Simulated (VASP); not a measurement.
# Sr2Rh (Fm-3m) in VASP: further runs, part 2 of 2

VASP 6.6.1.

### Step 3. Single point, PBEsol

This run uses another cell than the first one, of 20.97 Å³/atom.

File INCAR:

```
  PREC = Accurate
  ENCUT = 520
  EDIFF = 1E-6
  ISMEAR = 0
  SIGMA = 0.1
  LREAL = F
  LASPH = T
  NELM = 80
  ALGO = Normal
  ISIF = 2
  LWAVE = F
  LCHARG = T
  GGA = PS
  LELF = T
  LVHAR = T
  NBANDS = 24
```

File KPOINTS:

```
Automatic mesh
0
Gamma
  12 12 12
```

File POSCAR:

```
Sr2Rh
1.0
    0.0000000000      3.1568089699      3.1568089699
    3.1568089699      0.0000000000      3.1568089699
    3.1568089699      3.1568089699      0.0000000000
Sr Rh
2 1
Direct
    0.7500000000      0.7500000000      0.7500000000
    0.2500000000      0.2500000000      0.2500000000
    0.0000000000      0.0000000000      0.0000000000
```

Potentials or basis: VASP PAW PBE potentials, release 64 (Sr_sv, Rh_pv).

The run is started by

```bash
$ cat potpaw_PBE.64/Sr_sv/POTCAR potpaw_PBE.64/Rh_pv/POTCAR > POTCAR
$ mpirun -np 1 vasp_std > vasp.out
```

OUTCAR:

```text
PREC = Accurate
   ENCUT = 520
   EDIFF = 1E-6
   ISMEAR = 0
   LREAL = F
   LASPH = T
   NELM = 80
   ISIF = 2
   GGA = PS

 ion  position               nearest neighbor table
   1  0.750  0.750  0.750-   3 2.73   3 2.73   3 2.73   3 2.73   2 3.16   2 3.16   2 3.16   2 3.16
                             2 3.16   2 3.16
   2  0.250  0.250  0.250-   3 2.73   3 2.73   3 2.73   3 2.73   1 3.16   1 3.16   1 3.16   1 3.16
                             1 3.16   1 3.16
   3  0.000  0.000  0.000-   1 2.73   1 2.73   1 2.73   1 2.73   2 2.73   2 2.73   2 2.73   2 2.73

  LATTYP: Found a face centered cubic cell.
 ALAT       =     6.3136179398

  Lattice vectors:

 A1 = (   0.0000000000,   3.1568089699,   3.1568089699)
 A2 = (   3.1568089699,   0.0000000000,   3.1568089699)
 A3 = (   3.1568089699,   3.1568089699,   0.0000000000)

Analysis of symmetry for initial positions (statically):
=====================================================================
 Subroutine PRICEL returns:
 Original cell was already a primitive cell.

 Routine SETGRP: Setting up the symmetry group for a
 face centered cubic supercell.

[... 168 lines left out ...]

 E-fermi :   6.0222     XC(G=0): -11.1044

 val. band max:        6.0122116319   @ k =   0.4167   0.1667   0.0833
 cond. band min:       6.0428266333   @ k =  -0.4167   0.4167   0.0833
 fundamental gap:      0.0306150014
 Fermi energy:         6.0222480322

 k-point     1 :       0.0000    0.0000    0.0000
  band No.  band energies     occupation
      1     -39.6784      2.00000
      2     -39.6784      2.00000
      3     -39.6784      2.00000
      4     -28.9227      2.00000
      5     -28.3557      2.00000
      6     -11.5495      2.00000
[... 637 lines left out ...]
     23      10.4055      0.00000
     24      10.6425      0.00000

 [... further k-points ...]

------------------------ aborting loop because EDIFF is reached ----------------------------------------

  FORCE on cell =-STRESS in cart. coord.  units (eV):
  Direction    XX          YY          ZZ          XY          YZ          ZX
  --------------------------------------------------------------------------------------
  -------------------------------------------------------------------------------------
  Total       12.1874940     12.1874940     12.1874940      0.0000000      0.0000000      0.0000000
  in kB      310.3488187    310.3488187    310.3488187      0.0000000      0.0000000      0.0000000
  external PRESSURE =     310.3488187 kB  Pullay stress =       0.0000000 kB

 VOLUME and BASIS-vectors are now :
 -----------------------------------------------------------------------------
  energy-cutoff  :      520.00
  volume of cell :       62.92
      direct lattice vectors                 reciprocal lattice vectors
     0.000000000  3.156808970  3.156808970    -0.158387791  0.158387791  0.158387791
     3.156808970  0.000000000  3.156808970     0.158387791 -0.158387791  0.158387791
     3.156808970  3.156808970  0.000000000     0.158387791  0.158387791 -0.158387791

 POSITION                                       TOTAL-FORCE (eV/Angst)
 -----------------------------------------------------------------------------------
      4.73521      4.73521      4.73521         0.000000      0.000000      0.000000
      1.57840      1.57840      1.57840        -0.000000     -0.000000     -0.000000
      0.00000      0.00000      0.00000         0.000000      0.000000      0.000000
 -----------------------------------------------------------------------------------
    total drift:                                0.000000      0.000000      0.000000

  FREE ENERGIE OF THE ION-ELECTRON SYSTEM (eV)
  ---------------------------------------------------
  free  energy   TOTEN  =        -9.8687188393 eV

  energy  without entropy=       -9.8546193692  energy(sigma->0) =       -9.86166910
```

OSZICAR:

```text
N       E                     dE             d eps       ncg     rms          rms(c)
DAV:   1     0.286313321556E+03    0.28631E+03   -0.19142E+04  3512   0.142E+03
DAV:   2     0.292304974280E+01   -0.28339E+03   -0.27452E+03  4088   0.387E+02
DAV:   3    -0.100657744574E+02   -0.12989E+02   -0.12829E+02  5848   0.707E+01
DAV:   4    -0.103948568486E+02   -0.32908E+00   -0.32864E+00  4328   0.927E+00
DAV:   5    -0.104014021452E+02   -0.65453E-02   -0.65450E-02  5224   0.117E+00    0.433E+01
DAV:   6    -0.100218762944E+02    0.37953E+00   -0.44250E-01  4808   0.350E+00    0.280E+01
DAV:   7    -0.101125340160E+02   -0.90658E-01   -0.22354E+00  3792   0.107E+01    0.585E+00
DAV:   8    -0.986610097457E+01    0.24643E+00   -0.87116E-01  3632   0.638E+00    0.103E+00
DAV:   9    -0.986953969309E+01   -0.34387E-02   -0.47017E-02  4992   0.980E-01    0.575E-01
DAV:  10    -0.986880188841E+01    0.73780E-03   -0.40304E-03  3784   0.420E-01    0.143E-01
DAV:  11    -0.986872949756E+01    0.72391E-04   -0.62348E-04  5008   0.165E-01    0.673E-02
DAV:  12    -0.986871833603E+01    0.11162E-04   -0.37874E-05  6176   0.442E-02    0.217E-02
DAV:  13    -0.986871883931E+01   -0.50328E-06   -0.33289E-06  3784   0.114E-02
   1 F= -.98687188E+01 E0= -.98616691E+01  d E =-.140995E-01
```

It took 88 s on 1 thread of Intel Xeon Platinum 8488C (Sapphire Rapids), shared host; peak memory 0.27 GiB.

Results:

| Quantity | Value |
| --- | --- |
| Free energy | -9.8687 eV |
| Pressure | 31.0 GPa |
| Band gap on the k mesh | zero (an odd number of electrons rules out a gap without spin polarisation) |

Levels at points of the mesh, in eV from the Fermi level:
| k point | band 14 | band 15 | band 16 | band 17 | band 18 | band 19 | band 20 | band 21 | band 22 | band 23 |
| --- | --- | --- | --- | --- | --- | --- | --- | --- | --- | --- |
| (0.00, 0.00, 0.00) | -3.20 | -1.64 | -1.64 | -1.64 | -0.10 | -0.10 | -0.10 | 3.23 | 3.23 | 6.19 |
| (0.50, 0.00, 0.00) | -2.51 | -1.97 | -1.97 | -1.23 | -0.64 | 2.33 | 2.33 | 4.54 | 4.54 | 4.65 |
| (0.50, 0.50, 0.00) | -2.28 | -2.28 | -2.10 | -0.67 | -0.40 | 1.63 | 2.22 | 3.99 | 4.49 | 4.49 |

Caveat: the cell stands under pressure; the PAW data sets were made with another functional, which shifts forces and pressure a little.

### Step 4. Single point, PBEsol

This run uses another cell than the first one, of 34.42 Å³/atom.

File INCAR:

```
ALGO = Normal ; EDIFF = 1E-7
ENCUT = 520 ; GGA = PS
ISIF = 2 ; ISMEAR = 0
LASPH = True ; LCHARG = True
LELF = True ; LREAL = False
LVHAR = True ; LWAVE = False
NBANDS = 24 ; NELM = 60
PREC = Accurate ; SIGMA = 0.1
```

File KPOINTS:

```
k-points
0
Gamma
  10 10 10
```

File POSCAR:

```
Sr2Rh
1.0
    0.0000000000      3.7235313456      3.7235313456
    3.7235313456      0.0000000000      3.7235313456
    3.7235313456      3.7235313456      0.0000000000
Sr Rh
2 1
Direct
    0.7500000000      0.7500000000      0.7500000000
    0.2500000000      0.2500000000      0.2500000000
    0.0000000000      0.0000000000      0.0000000000
```

The run is started by

```bash
$ cat potpaw_PBE.64/Sr_sv/POTCAR potpaw_PBE.64/Rh_pv/POTCAR > POTCAR
$ mpirun -np 1 vasp_std > vasp.out
```

Wall time 2.6 min (1 thread of Intel Xeon Platinum 8488C (Sapphire Rapids), shared host); peak memory 0.3 GiB.

It converged, with:

- Free energy: -11.8872 eV
- Pressure: -2.8 GPa
- Band gap on the k mesh: zero (an odd number of electrons rules out a gap without spin polarisation)

Levels at points of the mesh, in eV from the Fermi level:
| k point | band 14 | band 15 | band 16 | band 17 | band 18 | band 19 | band 20 | band 21 |
| --- | --- | --- | --- | --- | --- | --- | --- | --- |
| (0.00, 0.00, 0.00) | -1.33 | -0.94 | -0.94 | -0.94 | 0.76 | 0.76 | 0.76 | 2.64 |
| (0.50, 0.00, 0.00) | -1.12 | -1.08 | -1.03 | -1.03 | -0.82 | 1.80 | 1.80 | 3.31 |
| (0.50, 0.50, 0.00) | -1.07 | -1.02 | -1.02 | -0.89 | -0.83 | 1.59 | 2.15 | 2.58 |

Caveat: the PAW data sets were made with another functional, which shifts forces and pressure a little.

### Step 5. Summary

| cell | k mesh | gap on the mesh (eV) | pressure (GPa) |
| --- | --- | --- | --- |
| a = 5.086 Å, angles 60.0°, 3 atoms | 10 × 10 × 10 | none | 0.2 |
| a = 4.464 Å, angles 60.0°, 3 atoms | 12 × 12 × 12 | none | 31.0 |
| a = 5.266 Å, angles 60.0°, 3 atoms | 10 × 10 × 10 | none | -2.8 |

Alike in all rows: task single point; level PBEsol; potentials or basis VASP PAW PBE potentials, release 64 (Sr_sv, Rh_pv); no spin polarisation; cutoff (eV) 520; smearing gaussian 0.1 eV.

Caveats: the PAW data sets were made with another functional, which shifts forces and pressure a little; the cell stands under pressure (at least some runs).

Absolute energies hang on the potentials; compare differences alone.

The gap in the log of VASP goes by the Fermi energy; the results here count the filled bands.